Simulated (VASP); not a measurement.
# Hf7ZnHO16 (a cell with a defect) in VASP: further runs

The runs below take Hf7ZnHO16 (a cell with a defect) through single point, with PBE.

Everything below comes from runs of VASP 6.6.1. Logs are shortened: lines on timing, memory, paths and dates and some standing lists are left out, and cuts for length are marked.

**1. The cell of the first run**

The cell holds a defect, 25 atoms: a = 7.471 Å, b = 6.784 Å, c = 7.336 Å, α = 63.75°, β = 65.72°, γ = 61.72°.

**2. Single point, PBE**

The input, INCAR:

```
ALGO = Normal
EDIFF = 1E-6
ENCUT = 520
GGA = PE
GGA_COMPAT = F
ISIF = 2
ISMEAR = 0
LASPH = T
LCHARG = F
LREAL = F
LWAVE = F
NBANDS = 108
NELECT = 180.0
NELM = 120
PREC = Accurate
SIGMA = 0.01
```

The input, KPOINTS:

```
Automatic mesh
0
Gamma
  1 1 1
  0.25 0.25 0.25
```

The input, POSCAR:

```
Hf7ZnHO16
1.0
   -0.8929106187      5.2124939765      5.2775973300
    4.2687115496      0.0000000000      5.2725637241
    5.1616221682      5.2124939765     -0.0050336059
Hf Zn O H
7 1 16 1
Direct
    0.4508998517      0.2660810180      0.0045654941
    0.9488747344      0.7769739193      0.5042351609
    0.0220336599      0.7773884416      0.9377207288
    0.5171760633      0.2827022102      0.4405386825
    0.0831215646      0.2191788586      0.4744863704
    0.5588076726      0.7406391018      0.9730013851
    0.9931237559      0.2248729145      0.0482530922
    0.4758393993      0.7196406579      0.5240509223
    0.1323218281      0.8486014016      0.6009526433
    0.6511209393      0.3370368852      0.0869129938
    0.1105848232      0.4178123129      0.1317068822
    0.6310633435      0.9301979134      0.6333467892
    0.3631270354      0.6604783354      0.8976298571
    0.8816871744      0.1606431808      0.3782911616
    0.4051711744      0.0875458736      0.3587612156
    0.9053515370      0.5798224114      0.8549348672
    0.3057617737      0.0303583450      0.0425307417
    0.8050402009      0.5246012679      0.5492384209
    0.0461121465      0.1295870295      0.7930907555
    0.5640602626      0.6079198806      0.2805967274
    0.2023108592      0.4690646001      0.4544422479
    0.7071716199      0.9701370145      0.9531375431
    0.4607566776      0.3702189876      0.6964307234
    0.9620627600      0.8752586655      0.1927579483
    0.7755361427      0.4478287728      0.7008516455
```

Potentials or basis: VASP PAW PBE potentials, release 64 (Hf_pv, Zn, O, H).

Run with:

```bash
$ cat potpaw_PBE.64/Hf_pv/POTCAR potpaw_PBE.64/Zn/POTCAR potpaw_PBE.64/O/POTCAR potpaw_PBE.64/H/POTCAR > POTCAR
$ mpirun -np 1 vasp_std > vasp.out
```

OUTCAR:

```text
EDIFF = 1E-6
   ENCUT = 520
   GGA = PE
   ISIF = 2
   ISMEAR = 0
   LASPH = T
   LREAL = F
   NELECT = 180.0
   NELM = 120
   PREC = Accurate

 ion  position               nearest neighbor table
   1  0.451  0.266  0.005-  23 2.03  22 2.07  10 2.13  17 2.19  11 2.19  13 2.26  15 2.28   6 3.36
                             5 3.41   3 3.43   7 3.44   4 3.49   6 3.57
   2  0.949  0.777  0.504-  24 2.05  12 2.07   9 2.09  21 2.11  14 2.21  18 2.27  16 2.28   7 3.40
                             4 3.42   3 3.44   6 3.47   5 3.49   5 3.51
   3  0.022  0.777  0.938-  22 2.06  24 2.07  11 2.14   9 2.16  19 2.21  13 2.21  16 2.28   7 3.37
                             5 3.43   1 3.43   2 3.44   6 3.48   7 3.56
   4  0.517  0.283  0.441-  23 2.04  21 2.06  20 2.11  12 2.12  15 2.23  10 2.29  14 2.34   8 3.14
                             5 3.37   2 3.42   6 3.48   1 3.49   7 3.51
   5  0.083  0.219  0.474-  15 2.06  19 2.07  14 2.15   9 2.16  21 2.19  18 2.21  11 2.24   8 3.25
                             4 3.37   1 3.41   3 3.43   7 3.44   2 3.49   2 3.51
   6  0.559  0.741  0.973-  20 2.04  17 2.07  13 2.10  12 2.21  16 2.23  22 2.23  10 2.31   1 3.36
                             2 3.47   7 3.48   4 3.48   3 3.48   1 3.57
   7  0.993  0.225  0.048-  17 2.06  19 2.07  16 2.12  14 2.12  24 2.21  10 2.22  11 2.26   3 3.37
                             2 3.40   1 3.44   5 3.44   6 3.48   4 3.51   3 3.56
   8  0.476  0.720  0.524-  20 1.99  15 2.14  23 2.17   9 2.19  18 2.22  13 2.41   4 3.14   5 3.25

   9  0.132  0.849  0.601-   2 2.09   5 2.16   3 2.16   8 2.19
  10  0.651  0.337  0.087-   1 2.13   7 2.22   4 2.29   6 2.31
  11  0.111  0.418  0.132-   3 2.14   1 2.19   5 2.24   7 2.26
  12  0.631  0.930  0.633-   2 2.07   4 2.12   6 2.21
  13  0.363  0.660  0.898-   6 2.10   3 2.21   1 2.26   8 2.41
  14  0.882  0.161  0.378-   7 2.12   5 2.15   2 2.21   4 2.34
  15  0.405  0.088  0.359-   5 2.06   8 2.14   4 2.23   1 2.28
  16  0.905  0.580  0.855-   7 2.12   6 2.23   3 2.28   2 2.28
  17  0.306  0.030  0.043-   7 2.06   6 2.07   1 2.19
  18  0.805  0.525  0.549-  25 0.98   5 2.21   8 2.22   2 2.27
  19  0.046  0.130  0.793-   5 2.07   7 2.07   3 2.21
  20  0.564  0.608  0.281-   8 1.99   6 2.04   4 2.11
  21  0.202  0.469  0.454-   4 2.06   2 2.11   5 2.19
  22  0.707  0.970  0.953-   3 2.06   1 2.07   6 2.23
  23  0.461  0.370  0.696-   1 2.03   4 2.04   8 2.17
  24  0.962  0.875  0.193-   2 2.05   3 2.07   7 2.21
  25  0.776  0.448  0.701-  18 0.98

  LATTYP: Found a base centered monoclinic cell.
 ALAT       =    10.3232492453
 B/A-ratio  =     1.0098552990
 C/A-ratio  =     0.6571515134
 COS(beta)  =    -0.6284796799

  Lattice vectors:

 A1 = (  -5.1616221683,   5.2124939765,   0.0050336059)
 A2 = (  -5.1616221682,  -5.2124939765,   0.0050336059)
 A3 = (   4.2687115496,   0.0000000000,   5.2725637241)

Analysis of symmetry for initial positions (statically):
=====================================================================
 Subroutine PRICEL returns:
 Original cell was already a primitive cell.

 Routine SETGRP: Setting up the symmetry group for a
 base centered monoclinic supercell.

 Subroutine GETGRP returns: Found  1 space group operations
 (whereof  1 operations were pure point group operations)
 out of a pool of  4 trial point group operations.

The static configuration has the point symmetry C_1 .

Analysis of symmetry for dynamics (positions and initial velocities):
=====================================================================
 Subroutine PRICEL returns:
 Original cell was already a primitive cell.

 Routine SETGRP: Setting up the symmetry group for a
 base centered monoclinic supercell.

 Subroutine GETGRP returns: Found  1 space group operations
 (whereof  1 operations were pure point group operations)
 out of a pool of  4 trial point group operations.

The dynamic configuration has the point symmetry C_1 .

 Subroutine INISYM returns: Found  1 space group operations
 (whereof  1 operations are pure point group operations),
 and found     1 'primitive' translations

----------------------------------------------------------------------------------------

                                     Primitive cell

  volume of cell :     283.9399

  direct lattice vectors                    reciprocal lattice vectors
    -0.892910619  5.212493977  5.277597330    -0.096792351  0.095923372  0.078363895
     4.268711550  0.000000000  5.272563724     0.096977163 -0.095923372  0.111147536
     5.161622168  5.212493977 -0.005033606     0.096792351  0.095923372 -0.078363895

  length of vectors
     7.471306205  6.783938865  7.335697799     0.157197178  0.175953511  0.157197178

  position of ions in fractional coordinates (direct lattice)
     0.450899852  0.266081018  0.004565494
     0.948874734  0.776973919  0.504235161
     0.022033660  0.777388442  0.937720729
     0.517176063  0.282702210  0.440538682
     0.083121565  0.219178859  0.474486370
     0.558807673  0.740639102  0.973001385
[... 17 lines left out ...]
     0.962062760  0.875258665  0.192757948
     0.775536143  0.447828773  0.700851646

  ion indices of the primitive-cell ions
   primitive index   ion index
                 1           1
                 2           2
                 3           3
                 4           4
                 5           5
                 6           6
[... 17 lines left out ...]
                24          24
                25          25

----------------------------------------------------------------------------------------

 KPOINTS: Automatic mesh

Automatic generation of k-mesh.
 Grid dimensions read from file:
 generate k-points for:    1    1    1

 Generating k-lattice:

  Cartesian coordinates                     Fractional coordinates (reciprocal lattice)
    -0.096792351  0.095923372  0.078363895     1.000000000  0.000000000  0.000000000
     0.096977163 -0.095923372  0.111147536    -0.000000000  1.000000000  0.000000000
     0.096792351  0.095923372 -0.078363895     0.000000000  0.000000000  1.000000000

  Length of vectors
     0.157197178  0.175953511  0.157197178

  Shift w.r.t. Gamma in fractional coordinates (k-lattice)
     0.250000000  0.250000000  0.250000000

 Subroutine IBZKPT returns following result:
 ===========================================

 Found      2 irreducible k-points:

 Following reciprocal coordinates:
            Coordinates               Weight
  0.250000  0.250000  0.250000      2.000000
  0.000000 -0.250000 -0.000000      2.000000
   k-points           NKPTS =      2   k-points in BZ     NKDIM =      2   number of bands    NBANDS=    108
   number of dos      NEDOS =    301   number of ions     NIONS =     25
   total plane-waves  NPLWV = 156800
   dimension x,y,z NGX =    56 NGY =   50 NGZ =   56
   dimension x,y,z NGXF=   112 NGYF=  100 NGZF=  112
   ions per type =               7   1  16   1
   NGX,Y,Z   is equivalent  to a cutoff of  12.46, 12.25, 12.69 a.u.
   NGXF,Y,Z  is equivalent  to a cutoff of  24.92, 24.51, 25.38 a.u.
 SYSTEM =  unknown system
   PREC   = accura    normal or accurate (medium, high low for compatibility)
   ISTART =      0    job   : 0-new  1-cont  2-samecut
   ICHARG =      2    charge: 1-file 2-atom 10-const
   ISPIN  =      1    spin polarized calculation?
   LNONCOLLINEAR =      F non collinear calculations
   LSORBIT =      F    spin-orbit coupling
   LASPH  =      T    aspherical Exc in radial PAW
   ENCUT  =  520.0 eV  38.22 Ry    6.18 a.u.  13.89 12.61 13.64*2*pi/ulx,y,z
   NELM   =    120;   NELMIN=  2; NELMDL= -5     # of ELM steps
   EDIFF  = 0.1E-05   stopping-criterion for ELM
   LREAL  =      F    real-space projection
   EDIFFG = 0.1E-04   stopping-criterion for IOM
   NSW    =      0    number of steps for IOM
   IBRION =     -1    ionic relax: 0-MD 1-quasi-New 2-CG
   NFREE  =      0    steps in history (QN), initial steepest desc. (CG)
   ISIF   =      2    stress and relaxation
   ISYM   =      2    0-nonsym 1-usesym 2-fastsym
   POTIM  = 0.5000    time-step for ionic-motion
   TEBEG  =    0.0;   TEEND  =   0.0 temperature during run
   PSTRESS=    0.0 pullay stress
   NELECT =     180.0000    total number of electrons
   NUPDOWN=      -1.0000    fix difference up-down
   EMIN   =  10.00;   EMAX   =-10.00  energy-range for DOS
   EFERMI =   0.00;   METHOD = LEGACY
   ISMEAR =     0;   SIGMA  =   0.01  broadening in eV -4-tet -1-fermi 0-gaus
   EFERMI_NEDOS =   21; number of points for ismear=-14 and -15
   IALGO  =     38    algorithm
   IMIX   =      4    mixing-type and parameters
     AMIX     =   0.40;   BMIX     =  1.00
     AMIX_MAG =   1.60;   BMIX_MAG =  1.00
  volume/ion in A,a.u.               =      11.36        76.64
  Fermi-wavevector in a.u.,A,eV,Ry     =   1.406340  2.657597 26.909482  1.977791
  Thomas-Fermi vector in A             =   2.528710
   LORBIT       =      0    0 simple, 1 ext, 2 COOP (PROOUT), +10 PAW based schemes
   GGA     = PE    functional components
   LHFCALC =     F    Hartree Fock is set to
   AEXX    =    0.0000 exact exchange contribution
   IVDW    =     0    specifies the selected vdW correction
   LEPSILON=     F    determine dielectric tensor
   LRPA    =     F    only Hartree local field effects (RPA)
 non-spin polarized calculation
 Gauss-broadening in eV      SIGMA  =   0.01
  energy-cutoff  :      520.00
  volume of cell :      283.94
 maximum number of plane-waves:      7636
 NGX is ok and might be reduce to    56
   NGX = 27   NGY = 25   NGZ = 27

 number of electron     179.9999992 magnetization

 Free energy of the ion-electron system (eV)
  ---------------------------------------------------
  ext. energy  EPLUGINS =         0.00000000
  ---------------------------------------------------
  free energy    TOTEN  =      -227.60350194 eV

  energy without entropy =     -227.60350194  energy(sigma->0) =     -227.60350194

 E-fermi :   2.7570     XC(G=0): -11.2916

 val. band max:        2.6869339881   @ k =   0.2500   0.2500   0.2500
 cond. band min:       7.0990472460   @ k =   0.2500   0.2500   0.2500
 fundamental gap:      4.4121132579
 Fermi energy:         2.7569506956

 k-point     1 :       0.2500    0.2500    0.2500
  band No.  band energies     occupation
      1     -27.0920      2.00000
      2     -27.0323      2.00000
      3     -27.0054      2.00000
      4     -26.9754      2.00000
      5     -26.9136      2.00000
      6     -26.8368      2.00000
[... 94 lines left out ...]
    101       8.5104      0.00000
    102       8.6745      0.00000

 k-point     2 :       0.0000   -0.2500   -0.0000
  band No.  band energies     occupation
      1     -27.0952      2.00000
      2     -27.0401      2.00000
      3     -27.0057      2.00000
      4     -26.9764      2.00000
      5     -26.9139      2.00000
      6     -26.8308      2.00000
[... 94 lines left out ...]
    101       8.4737      0.00000
    102       8.5791      0.00000
 [bands above 102 left out]

------------------------ aborting loop because EDIFF is reached ----------------------------------------

  FORCE on cell =-STRESS in cart. coord.  units (eV):
  Direction    XX          YY          ZZ          XY          YZ          ZX
  --------------------------------------------------------------------------------------
  -------------------------------------------------------------------------------------
  Total        4.9375578      4.1129978      2.9402887     -0.2368161      1.4340613      0.9550172
  in kB       27.8609813     23.2082663     16.5910622     -1.3362740      8.0919263      5.3888413
  external PRESSURE =      22.5534366 kB  Pullay stress =       0.0000000 kB

 VOLUME and BASIS-vectors are now :
 -----------------------------------------------------------------------------
  energy-cutoff  :      520.00
  volume of cell :      283.94
      direct lattice vectors                 reciprocal lattice vectors
    -0.892910619  5.212493977  5.277597330    -0.096792351  0.095923372  0.078363895
     4.268711550  0.000000000  5.272563724     0.096977163 -0.095923372  0.111147536
     5.161622168  5.212493977 -0.005033606     0.096792351  0.095923372 -0.078363895

 POSITION                                       TOTAL-FORCE (eV/Angst)
 -----------------------------------------------------------------------------------
      0.75678      2.37411      3.78257        -0.080769     -0.051987      0.115781
      5.07209      7.57433      9.10189        -0.068862     -0.006286      0.036310
      8.13893      5.00271      4.21039         0.044673      0.024714      0.112006
      3.01888      4.99208      4.21779        -0.005004      0.081122      0.150449
      3.31051      2.90653      1.59193         0.072938      0.082436      0.046268
      7.68487      7.98455      6.84933         0.009354      0.146358      0.043551
[... 17 lines left out ...]
      3.87213      6.01950      9.69127        -0.015298      0.081370     -0.011079
      4.83670      7.69566      6.45065         0.056625      0.078935     -0.060681
 -----------------------------------------------------------------------------------
    total drift:                               -0.002147      0.000575      0.000780

  FREE ENERGIE OF THE ION-ELECTRON SYSTEM (eV)
  ---------------------------------------------------
  free  energy   TOTEN  =      -227.6035019375 eV

  energy  without entropy=     -227.6035019375  energy(sigma->0) =     -227.60350194
```

Run time: 4 min. Hardware: 1 thread of Intel Xeon 8259CL, shared host; peak memory 0.43 GiB.

What came out:

* Free energy: -227.6035 eV
* Largest force: 0.250 eV/Å

Forces on the atoms (eV/Å):
```
Hf  -0.081 -0.052  0.116
Hf  -0.069 -0.006  0.036
Hf   0.045  0.025  0.112
Hf  -0.005  0.081  0.150
Hf   0.073  0.082  0.046
Hf   0.009  0.146  0.044
Hf  -0.021 -0.025 -0.086
Zn   0.047  0.069  0.028
O    0.157 -0.133 -0.050
O   -0.060 -0.027 -0.031
O   -0.087  0.005  0.025
O   -0.040  0.004 -0.009
O    0.102  0.091 -0.034
O   -0.046  0.025  0.041
O    0.136 -0.155  0.007
O    0.087 -0.021  0.019
O    0.019  0.038  0.053
O   -0.136  0.028  0.124
O   -0.026 -0.045 -0.031
O   -0.063 -0.211 -0.118
O   -0.021 -0.062 -0.108
O   -0.019 -0.084 -0.076
O   -0.041  0.068 -0.188
O   -0.015  0.081 -0.011
H    0.057  0.079 -0.061
```

Caveat: the k points lie up to 0.55 Å⁻¹ apart; the cell carries a net charge on a neutralising background, which shifts energy and pressure; the cell is charged against a uniform background, so pressure and absolute levels hang on convention; spin-orbit coupling is left out, which moves the levels of the heavy elements.

**3. Single point, PBE**

The input, INCAR:

```
PREC = Accurate ; ENCUT = 520
EDIFF = 1E-6 ; ISMEAR = 0
SIGMA = 0.01 ; LREAL = False
LASPH = True ; NELM = 120
ALGO = Normal ; ISIF = 2
LWAVE = False ; LCHARG = False
GGA = PE ; NELECT = 178.0
NBANDS = 108 ; GGA_COMPAT = False
```

KPOINTS is that of step 2.

The input, POSCAR:

```
Hf7ZnHO16
1.0
   -0.8929106187      5.2124939765      5.2775973300
    4.2687115496      0.0000000000      5.2725637241
    5.1616221682      5.2124939765     -0.0050336059
Hf Zn O H
7 1 16 1
Direct
    0.4506450926      0.2648772609      0.0141741563
    0.9504652675      0.7747791062      0.5048296954
    0.0290766269      0.7722045981      0.9339315559
    0.5238174430      0.2752015524      0.4358026706
    0.0784740682      0.2211327382      0.4722028125
    0.5625163362      0.7383743293      0.9667024038
    0.9933982761      0.2278190840      0.0448517327
    0.4705161503      0.7172121216      0.5340536831
    0.1322005667      0.8515052081      0.5982198648
    0.6499000875      0.3418877217      0.0912180453
    0.1139793828      0.4166257488      0.1316271050
    0.6308234731      0.9308389552      0.6385007024
    0.3690468175      0.6575658968      0.8864181040
    0.8754793990      0.1636162087      0.3773465458
    0.4060110027      0.0887314495      0.3581037417
    0.9043640380      0.5823536842      0.8557398846
    0.3095750445      0.0339569153      0.0296799022
    0.8029971632      0.5292761778      0.5462046896
    0.0378734510      0.1347633441      0.7930004383
    0.5365243926      0.6255226354      0.2877816290
    0.2028675900      0.4640066703      0.4659664971
    0.7079569247      0.9658404521      0.9616279461
    0.4720586908      0.3594552460      0.6985810301
    0.9741355658      0.8689677045      0.1885134524
    0.7744141492      0.4480751908      0.6973867111
```

Potentials or basis: VASP PAW PBE potentials, release 64 (Hf_pv, Zn, O, H).

Run with:

```bash
$ cat potpaw_PBE.64/Hf_pv/POTCAR potpaw_PBE.64/Zn/POTCAR potpaw_PBE.64/O/POTCAR potpaw_PBE.64/H/POTCAR > POTCAR
$ mpirun -np 1 vasp_std > vasp.out
```

Wall time 6.6 min (1 thread of Intel Xeon 8259CL, shared host); peak memory 0.44 GiB.

The run converged. Its results:

```
Free energy   : -232.6410 eV
Largest force : 0.253 eV/Å
```

Forces on the atoms (eV/Å):
```
Hf  -0.126 -0.009  0.040
Hf  -0.035 -0.011  0.034
Hf   0.131 -0.081  0.089
Hf   0.047  0.060  0.013
Hf   0.069  0.088  0.050
Hf   0.155 -0.016  0.176
Hf  -0.045  0.028 -0.099
Zn   0.042  0.029  0.047
O    0.169 -0.100 -0.073
O    0.019  0.017 -0.082
O   -0.121  0.042  0.000
O   -0.067 -0.045 -0.014
O    0.041  0.119 -0.037
O   -0.061  0.013  0.156
O    0.124 -0.158  0.017
O    0.078  0.008  0.014
O   -0.037  0.039  0.094
O   -0.134 -0.003  0.099
O   -0.075 -0.035 -0.051
O   -0.244 -0.029 -0.060
O   -0.036 -0.050 -0.059
O    0.018 -0.030 -0.096
O   -0.018 -0.018 -0.195
O    0.046  0.056  0.000
H    0.060  0.086 -0.064
```

Levels at points of the mesh, in eV from the Fermi level:
```tsv
k point	band 87	band 88	band 89	band 90	band 91	band 92
(0.25, 0.25, 0.25)	-0.27	-0.20	-0.02	0.09	4.77	4.87
```

Caveat: the k points lie up to 0.55 Å⁻¹ apart; the cell carries a net charge on a neutralising background, which shifts energy and pressure; the cell is charged against a uniform background, so pressure and absolute levels hang on convention; spin-orbit coupling is left out, which moves the levels of the heavy elements.

(Part 1 of 2 ends here.)
